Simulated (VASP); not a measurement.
# CaAs2Pd2 (I4/mmm) in VASP: further runs

Runs on CaAs2Pd2. Level: PBEsol. Tasks: single point.

All numbers are computed with VASP 6.6.1; they aren't measurements. Logs are shortened: lines on timing, memory, paths and dates and some standing lists are left out, and cuts for length are marked.

**1. The cell of the first run**

Symmetry: I4/mmm, No. 139, tetragonal system. The conventional cell has a = 4.310 Å, b = 4.310 Å, c = 10.227 Å, α = 90.00°, β = 90.00°, γ = 90.00°. Within 4.4 Å of Ca (site symmetry 4/mmm) lie 10 As at 3.29 to 3.88 Å and 8 Pd at 3.34 Å and 4 Ca at 4.31 Å. As (site symmetry 4mm) has 1 As at 2.46 Å and 4 Pd at 2.53 Å and 4 Ca at 3.29 Å within 3.3 Å. Pd (site symmetry -4m2) has 4 As at 2.53 Å and 4 Pd at 3.05 Å and 4 Ca at 3.34 Å within 3.4 Å.

**2. Single point, PBEsol**

Contents of INCAR:

```
PREC = Accurate ; ENCUT = 520
EDIFF = 1E-6 ; ISMEAR = -1
SIGMA = 0.1 ; LREAL = F
LASPH = T ; NELM = 80
ALGO = Normal ; ISIF = 2
LWAVE = F ; LCHARG = F
GGA = PS ; NBANDS = 28
```

Contents of KPOINTS:

```
Automatic mesh
0
Gamma
  9 9 9
```

Contents of POSCAR:

```
CaAs2Pd2
1.0
   -2.1548951900      2.1548951900      5.1133625100
    2.1548951900     -2.1548951900      5.1133625100
    2.1548951900      2.1548951900     -5.1133625100
Ca As Pd
1 2 2
Direct
    0.0000000000      0.0000000000      0.0000000000
    0.3797473200      0.3797473200      0.0000000000
    0.6202526800      0.6202526800      0.0000000000
    0.7500000000      0.2500000000      0.5000000000
    0.2500000000      0.7500000000      0.5000000000
```

Potentials or basis: VASP PAW PBE potentials, release 64 (Ca_sv, As, Pd).

Run with:

```console
> cat potpaw_PBE.64/Ca_sv/POTCAR potpaw_PBE.64/As/POTCAR potpaw_PBE.64/Pd/POTCAR > POTCAR
> mpirun -np 1 vasp_std > vasp.out
```

OUTCAR:

```text
PREC = Accurate
   ENCUT = 520
   EDIFF = 1E-6
   ISMEAR = -1
   LREAL = F
   LASPH = T
   NELM = 80
   ISIF = 2
   GGA = PS

 ion  position               nearest neighbor table
   1  0.000  0.000  0.000-
   2  0.380  0.380  0.000-   3 2.46   5 2.53   4 2.53   4 2.53   5 2.53
   3  0.620  0.620  0.000-   2 2.46   4 2.53   5 2.53   4 2.53   5 2.53
   4  0.750  0.250  0.500-   2 2.53   3 2.53   2 2.53   3 2.53   5 3.05   5 3.05   5 3.05   5 3.05

   5  0.250  0.750  0.500-   2 2.53   3 2.53   2 2.53   3 2.53   4 3.05   4 3.05   4 3.05   4 3.05

  LATTYP: Found a body centered tetragonal cell.
 ALAT       =     4.3097903800
 C/A-ratio  =     2.3729054358

  Lattice vectors:

 A1 = (  -2.1548951900,   2.1548951900,   5.1133625100)
 A2 = (   2.1548951900,  -2.1548951900,   5.1133625100)
 A3 = (   2.1548951900,   2.1548951900,  -5.1133625100)

Analysis of symmetry for initial positions (statically):
=====================================================================
 Subroutine PRICEL returns:
 Original cell was already a primitive cell.

 Routine SETGRP: Setting up the symmetry group for a
 body centered tetragonal supercell.

 Subroutine GETGRP returns: Found 16 space group operations
 (whereof 16 operations were pure point group operations)
 out of a pool of 16 trial point group operations.

The static configuration has the point symmetry D_4h.

Analysis of symmetry for dynamics (positions and initial velocities):
=====================================================================
 Subroutine PRICEL returns:
 Original cell was already a primitive cell.

 Routine SETGRP: Setting up the symmetry group for a
 body centered tetragonal supercell.

 Subroutine GETGRP returns: Found 16 space group operations
 (whereof 16 operations were pure point group operations)
 out of a pool of 16 trial point group operations.

The dynamic configuration has the point symmetry D_4h.

 Subroutine INISYM returns: Found 16 space group operations
 (whereof 16 operations are pure point group operations),
 and found     1 'primitive' translations

----------------------------------------------------------------------------------------

                                     Primitive cell

  volume of cell :      94.9771

  direct lattice vectors                    reciprocal lattice vectors
    -2.154895190  2.154895190  5.113362510     0.000000000  0.232029846  0.097783014
     2.154895190 -2.154895190  5.113362510     0.232029846  0.000000000  0.097783014
     2.154895190  2.154895190 -5.113362510     0.232029846  0.232029846  0.000000000

  length of vectors
     5.952614780  5.952614780  5.952614780     0.251792310  0.251792310  0.328139756

  position of ions in fractional coordinates (direct lattice)
     0.000000000  0.000000000  0.000000000
     0.379747320  0.379747320  0.000000000
     0.620252680  0.620252680  0.000000000
     0.750000000  0.250000000  0.500000000
     0.250000000  0.750000000  0.500000000

  ion indices of the primitive-cell ions
   primitive index   ion index
                 1           1
                 2           2
                 3           3
                 4           4
                 5           5

----------------------------------------------------------------------------------------

 KPOINTS: Automatic mesh

Automatic generation of k-mesh.
 Grid dimensions read from file:
 generate k-points for:    9    9    9

 Generating k-lattice:

  Cartesian coordinates                     Fractional coordinates (reciprocal lattice)
     0.000000000  0.025781094  0.010864779     0.111111111 -0.000000000  0.000000000
     0.025781094  0.000000000  0.010864779    -0.000000000  0.111111111  0.000000000
     0.025781094  0.025781094  0.000000000     0.000000000  0.000000000  0.111111111

  Length of vectors
     0.027976923  0.027976923  0.036459973

  Shift w.r.t. Gamma in fractional coordinates (k-lattice)
     0.000000000  0.000000000  0.000000000

 Subroutine IBZKPT returns following result:
 ===========================================

[... 52 lines left out ...]
      2     -15.2695      2.00000
      3     -15.2499      2.00000
      4     -15.2309      2.00000
      5      -6.1572      2.00000
      6      -3.7271      2.00000
[... 20 lines left out ...]
     27      11.2521      0.00000
     28      11.5374      0.00000

 k-point     4 :       0.3333    0.0000   -0.0000
  band No.  band energies     occupation
      1     -34.1468      2.00000
      2     -15.2836      2.00000
      3     -15.2482      2.00000
      4     -15.2301      2.00000
      5      -5.9539      2.00000
      6      -3.8115      2.00000
[... 20 lines left out ...]
     27      11.3208      0.00000
     28      11.4263      0.00000

 k-point     5 :       0.4444    0.0000   -0.0000
  band No.  band energies     occupation
      1     -34.1465      2.00000
      2     -15.2927      2.00000
      3     -15.2471      2.00000
      4     -15.2296      2.00000
      5      -5.8073      2.00000
      6      -3.8760      2.00000
[... 20 lines left out ...]
     27      11.3124      0.00000
     28      11.7987      0.00000

 k-point     6 :       0.1111    0.1111   -0.0000
  band No.  band energies     occupation
      1     -34.1476      2.00000
      2     -15.2571      2.00000
      3     -15.2554      2.00000
      4     -15.2316      2.00000
      5      -6.2421      2.00000
      6      -3.7292      2.00000
[... 463 lines left out ...]
      5      -5.6815      2.00000
      6      -3.6848      2.00000
[... 20 lines left out ...]
     27      11.5830      0.00000
     28      11.6733      0.00000

 k-point    22 :      -0.4444    0.3333    0.0000
  band No.  band energies     occupation
      1     -34.1454      2.00000
      2     -15.2844      2.00000
      3     -15.2738      2.00000
      4     -15.2262      2.00000
      5      -5.7217      2.00000
      6      -3.5973      2.00000
[... 20 lines left out ...]
     27      11.2851      0.00000
     28      11.6195      0.00000

 k-point    23 :      -0.3333    0.3333    0.0000
  band No.  band energies     occupation
      1     -34.1458      2.00000
      2     -15.2783      2.00000
      3     -15.2741      2.00000
      4     -15.2268      2.00000
      5      -5.8089      2.00000
      6      -3.5740      2.00000
[... 20 lines left out ...]
     27      10.9078      0.00000
     28      11.6439      0.00000

 k-point    24 :       0.4444    0.4444   -0.0000
  band No.  band energies     occupation
      1     -34.1451      2.00000
      2     -15.2824      2.00000
      3     -15.2811      2.00000
      4     -15.2256      2.00000
      5      -5.6620      2.00000
      6      -3.5851      2.00000
[... 20 lines left out ...]
     27      11.3391      0.00000
     28      11.6161      0.00000

 [... further k-points ...]

------------------------ aborting loop because EDIFF is reached ----------------------------------------

  FORCE on cell =-STRESS in cart. coord.  units (eV):
  Direction    XX          YY          ZZ          XY          YZ          ZX
  --------------------------------------------------------------------------------------
  -------------------------------------------------------------------------------------
  Total       -1.4759936     -1.4759936     -1.2361241      0.0000000      0.0000000      0.0000000
  in kB      -24.8986721    -24.8986721    -20.8522914      0.0000000      0.0000000      0.0000000
  external PRESSURE =     -23.5498785 kB  Pullay stress =       0.0000000 kB

 VOLUME and BASIS-vectors are now :
 -----------------------------------------------------------------------------
  energy-cutoff  :      520.00
  volume of cell :       94.98
      direct lattice vectors                 reciprocal lattice vectors
    -2.154895190  2.154895190  5.113362510     0.000000000  0.232029846  0.097783014
     2.154895190 -2.154895190  5.113362510     0.232029846  0.000000000  0.097783014
     2.154895190  2.154895190 -5.113362510     0.232029846  0.232029846  0.000000000

 POSITION                                       TOTAL-FORCE (eV/Angst)
 -----------------------------------------------------------------------------------
      0.00000      0.00000      0.00000         0.000000      0.000000     -0.000000
      0.00000      0.00000      3.88357         0.000000      0.000000     -0.273146
      0.00000      0.00000      6.34315        -0.000000     -0.000000      0.273146
     -0.00000      2.15490      2.55668         0.000000      0.000000     -0.000000
      2.15490     -0.00000      2.55668         0.000000      0.000000     -0.000000
 -----------------------------------------------------------------------------------
    total drift:                                0.000000     -0.000000      0.000000

  FREE ENERGIE OF THE ION-ELECTRON SYSTEM (eV)
  ---------------------------------------------------
  free  energy   TOTEN  =       -28.1083569851 eV

  energy  without entropy=      -28.0414708490  energy(sigma->0) =      -28.07491392
```

It took 17 min on 1 thread of Intel Xeon 8259CL, shared host; peak memory 0.46 GiB.

Results:

```
Free energy            : -28.1084 eV
Pressure               : -2.4 GPa
Largest force          : 0.273 eV/Å
Band gap on the k mesh : zero (bands 20 and 21 overlap by 2.00 eV)
```

Forces in eV/Å, atoms in the order of the input:
```
Ca   0.000  0.000  0.000
As   0.000  0.000 -0.273
As   0.000  0.000  0.273
Pd   0.000  0.000  0.000
Pd   0.000  0.000  0.000
```

Stress tensor (GPa, compression positive):
```
-2.49  0.00  0.00
 0.00 -2.49  0.00
 0.00  0.00 -2.09
```

Caveat: the PAW data sets were made with another functional, which shifts forces and pressure a little.

**3. Single point, PBEsol**

This run uses another cell than the first one, of 19.47 Å³/atom.

Contents of INCAR:

```
ALGO     = Normal         # electronic algorithm
EDIFF    = 1E-6           # SCF threshold, eV
ENCUT    = 520            # plane-wave cutoff, eV
GGA      = PS             # functional
ISIF     = 2              # what is computed and relaxed
ISMEAR   = -1             # smearing method
LASPH    = True           # aspherical terms in the spheres
LCHARG   = False          # write CHGCAR
LREAL    = False          # projectors in reciprocal space
LWAVE    = False          # write WAVECAR
NBANDS   = 28             # bands
NELM     = 100            # most SCF steps
PREC     = Accurate       # precision mode
SIGMA    = 0.1            # smearing width, eV
```

Contents of KPOINTS:

```
k-points
0
Gamma
  9 9 9
```

POSCAR: that of step 2 with these lines changed.

```diff
@@ -2,5 +2,5 @@
 1.0
-   -2.1548951900      2.1548951900      5.1133625100
-    2.1548951900     -2.1548951900      5.1133625100
-    2.1548951900      2.1548951900     -5.1133625100
+   -2.1727050488      2.1727050488      5.1556236208
+    2.1727050488     -2.1727050488      5.1556236208
+    2.1727050488      2.1727050488     -5.1556236208
 Ca As Pd
```

Potentials or basis: VASP PAW PBE potentials, release 64 (Ca_sv, As, Pd).

Run with:

```console
> cat potpaw_PBE.64/Ca_sv/POTCAR potpaw_PBE.64/As/POTCAR potpaw_PBE.64/Pd/POTCAR > POTCAR
> mpirun -np 1 vasp_std > vasp.out
```

It took 3 min on 1 thread of Intel Xeon 6975P-C (Granite Rapids), shared host; peak memory 0.46 GiB.

It converged, with:

```yaml
Free_energy: -28.0573 eV
Pressure: -4.6 GPa
Largest_force: 0.383 eV/Å
Band_gap_on_the_k_mesh: zero (bands 20 and 21 overlap by 1.99 eV)
```

Forces on the atoms (eV/Å):
```
Ca   0.000  0.000  0.000
As   0.000  0.000 -0.383
As   0.000  0.000  0.383
Pd   0.000  0.000  0.000
Pd   0.000  0.000  0.000
```

Stress tensor (GPa, compression positive):
```
-4.71  0.00  0.00
 0.00 -4.71  0.00
 0.00  0.00 -4.28
```

Levels at points of the mesh, in eV from the Fermi level:
| k point | band 18 | band 19 | band 20 | band 21 | band 22 | band 23 |
| --- | --- | --- | --- | --- | --- | --- |
| (0.00, 0.00, 0.00) | -1.30 | -1.27 | 0.42 | 0.42 | 0.81 | 1.42 |

Caveat: the cell stands under tension; the PAW data sets were made with another functional, which shifts forces and pressure a little.

**4. Single point, PBEsol**

This run uses another cell than the first one, of 19.95 Å³/atom.

Contents of INCAR:

```
SYSTEM = CaAs2Pd2
PREC     = Accurate       ! precision mode
ENCUT    = 520            ! plane-wave cutoff, eV
EDIFF    = 1E-6           ! SCF threshold, eV
ISMEAR   = -1             ! smearing method
SIGMA    = 0.1            ! smearing width, eV
LREAL    = .False.        ! projectors in reciprocal space
LASPH    = .True.         ! aspherical terms in the spheres
NELM     = 80             ! most SCF steps
ALGO     = Normal         ! electronic algorithm
ISIF     = 2              ! what is computed and relaxed
LWAVE    = .False.        ! write WAVECAR
LCHARG   = .False.        ! write CHGCAR
GGA      = PS             ! functional
NBANDS   = 28             ! bands
```

Contents of KPOINTS:

```
Automatic mesh
0
Gamma
  9 9 9
  0 0 0
```

POSCAR: that of step 3 with these lines changed.

```diff
@@ -2,5 +2,5 @@
 1.0
-   -2.1727050488      2.1727050488      5.1556236208
-    2.1727050488     -2.1727050488      5.1556236208
-    2.1727050488      2.1727050488     -5.1556236208
+   -2.1902276204      2.1902276204      5.1972030262
+    2.1902276204     -2.1902276204      5.1972030262
+    2.1902276204      2.1902276204     -5.1972030262
 Ca As Pd
```

Run with:

```console
> cat potpaw_PBE.64/Ca_sv/POTCAR potpaw_PBE.64/As/POTCAR potpaw_PBE.64/Pd/POTCAR > POTCAR
> mpirun -np 1 vasp_std > vasp.out
```

Wall time 2 min (1 thread of Intel Xeon 6975P-C (Granite Rapids), shared host); peak memory 0.46 GiB.

Results (log left out):

- Free energy: -27.9758 eV
- Pressure: -6.5 GPa
- Largest force: 0.481 eV/Å
- Band gap on the k mesh: zero (bands 20 and 21 overlap by 2.00 eV)

Forces in eV/Å, atoms in the order of the input:
```
Ca   0.000  0.000  0.000
As   0.000  0.000 -0.481
As   0.000  0.000  0.481
Pd   0.000  0.000  0.000
Pd   0.000  0.000  0.000
```

Stress tensor (GPa, compression positive):
```
-6.63  0.00  0.00
 0.00 -6.63  0.00
 0.00  0.00 -6.17
```

Levels at points of the mesh, in eV from the Fermi level:
| k point | band 17 | band 18 | band 19 | band 20 | band 21 | band 22 | band 23 | band 24 |
| --- | --- | --- | --- | --- | --- | --- | --- | --- |
| (0.00, 0.00, 0.00) | -1.24 | -1.24 | -1.24 | 0.41 | 0.41 | 0.86 | 1.33 | 3.30 |

Caveat: the cell stands under tension; the PAW data sets were made with another functional, which shifts forces and pressure a little.

**5. Single point, PBEsol**

This run uses another cell than the first one, of 20.42 Å³/atom.

Contents of INCAR:

```
SYSTEM = CaAs2Pd2
  PREC = Accurate
  ENCUT = 520
  EDIFF = 1E-6
  ISMEAR = -1
  SIGMA = 0.1
  LREAL = .FALSE.
  LASPH = .TRUE.
  NELM = 80
  ALGO = Normal
  ISIF = 2
  LWAVE = .FALSE.
  LCHARG = .TRUE.
  GGA = PS
  LELF = .TRUE.
  LVHAR = .TRUE.
  NBANDS = 28
```

Contents of KPOINTS:

```
Automatic mesh
0
G
  9 9 9
  0 0 0
```

POSCAR: that of step 4 with these lines changed.

```diff
@@ -2,5 +2,5 @@
 1.0
-   -2.1902276204      2.1902276204      5.1972030262
-    2.1902276204     -2.1902276204      5.1972030262
-    2.1902276204      2.1902276204     -5.1972030262
+   -2.2074742173      2.2074742173      5.2381275697
+    2.2074742173     -2.2074742173      5.2381275697
+    2.2074742173      2.2074742173     -5.2381275697
 Ca As Pd
```

Run with:

```console
> cat potpaw_PBE.64/Ca_sv/POTCAR potpaw_PBE.64/As/POTCAR potpaw_PBE.64/Pd/POTCAR > POTCAR
> mpirun -np 1 vasp_std > vasp.out
```

It took 2.2 min on 1 thread of Intel Xeon 6975P-C (Granite Rapids), shared host; peak memory 0.46 GiB.

It converged, with:

```yaml
Free_energy: -27.8681 eV
Pressure: -8.1 GPa
Largest_force: 0.565 eV/Å
Band_gap_on_the_k_mesh: zero (bands 20 and 21 overlap by 1.94 eV)
```

Forces on the atoms (eV/Å):
```
Ca   0.000  0.000  0.000
As   0.000  0.000 -0.565
As   0.000  0.000  0.565
Pd   0.000  0.000  0.000
Pd   0.000  0.000  0.000
```

Stress tensor (GPa, compression positive):
```
-8.27  0.00  0.00
 0.00 -8.27  0.00
 0.00  0.00 -7.80
```

Levels at points of the mesh, in eV from the Fermi level:
```csv
k point,band 16,band 17,band 18,band 19,band 20,band 21,band 22,band 23,band 24,band 25
"(0.00, 0.00, 0.00)",-2.01,-1.21,-1.19,-1.19,0.40,0.40,0.90,1.24,3.26,3.64
```

Caveat: the cell stands under tension; the PAW data sets were made with another functional, which shifts forces and pressure a little.

**6. Single point, PBEsol**

This run uses another cell than the first one, of 20.89 Å³/atom.

Contents of INCAR:

```
PREC = Accurate ; ENCUT = 520
EDIFF = 1E-6 ; ISMEAR = -1
SIGMA = 0.1 ; LREAL = False
LASPH = True ; NELM = 100
ALGO = Normal ; ISIF = 2
LWAVE = False ; LCHARG = False
GGA = PS ; NBANDS = 28
```

Contents of KPOINTS:

```
Automatic mesh
0
Gamma
  9 9 9
```

POSCAR: that of step 5 with these lines changed.

```diff
@@ -2,5 +2,5 @@
 1.0
-   -2.2074742173      2.2074742173      5.2381275697
-    2.2074742173     -2.2074742173      5.2381275697
-    2.2074742173      2.2074742173     -5.2381275697
+   -2.2244554555      2.2244554555      5.2784224422
+    2.2244554555     -2.2244554555      5.2784224422
+    2.2244554555      2.2244554555     -5.2784224422
 Ca As Pd
```

Potentials or basis: VASP PAW PBE potentials, release 64 (Ca_sv, As, Pd).

Run with:

```console
> cat potpaw_PBE.64/Ca_sv/POTCAR potpaw_PBE.64/As/POTCAR potpaw_PBE.64/Pd/POTCAR > POTCAR
> mpirun -np 1 vasp_std > vasp.out
```

Run time: 2.4 min. Hardware: 1 thread of Intel Xeon 6975P-C (Granite Rapids), shared host; peak memory 0.47 GiB.

The run converged. Its results:

| Quantity | Value |
| --- | --- |
| Free energy | -27.7378 eV |
| Pressure | -9.5 GPa |
| Largest force | 0.637 eV/Å |
| Band gap on the k mesh | zero (bands 20 and 21 overlap by 1.85 eV) |

Forces in eV/Å, atoms in the order of the input:
```
Ca   0.000  0.000  0.000
As   0.000  0.000 -0.637
As   0.000  0.000  0.637
Pd   0.000  0.000  0.000
Pd   0.000  0.000  0.000
```

Stress tensor (GPa, compression positive):
```
-9.67  0.00  0.00
 0.00 -9.67  0.00
 0.00  0.00 -9.20
```

Levels at points of the mesh, in eV from the Fermi level:
```
           k point  band 17  band 18  band 19  band 20  band 21  band 22  band 23  band 24
(0.00, 0.00, 0.00)    -1.18    -1.14    -1.14     0.40     0.40     0.95     1.16     3.23
```

Caveat: the cell stands under tension; the PAW data sets were made with another functional, which shifts forces and pressure a little.

**7. The runs side by side**

```tsv
cell	gap on the mesh (eV)	pressure (GPa)	largest force (eV/Å)
a = 5.953 Å, angles 137.6, 137.6, 61.6°, 5 atoms	none	-2.4	0.27
a = 6.002 Å, angles 137.6, 137.6, 61.6°, 5 atoms	none	-4.6	0.38
a = 6.050 Å, angles 137.6, 137.6, 61.6°, 5 atoms	none	-6.5	0.48
a = 6.098 Å, angles 137.6, 137.6, 61.6°, 5 atoms	none	-8.1	0.57
a = 6.145 Å, angles 137.6, 137.6, 61.6°, 5 atoms	none	-9.5	0.64
```

Alike in all rows: task single point; level PBEsol; potentials or basis VASP PAW PBE potentials, release 64 (Ca_sv, As, Pd); no spin polarisation; k mesh 9 × 9 × 9; cutoff (eV) 520; smearing fermi-dirac 0.1 eV.

Caveats: the PAW data sets were made with another functional, which shifts forces and pressure a little; the cell stands under tension (at least some runs).

Total energies depend on the potentials used, so only differences within one code and one set of settings carry meaning.
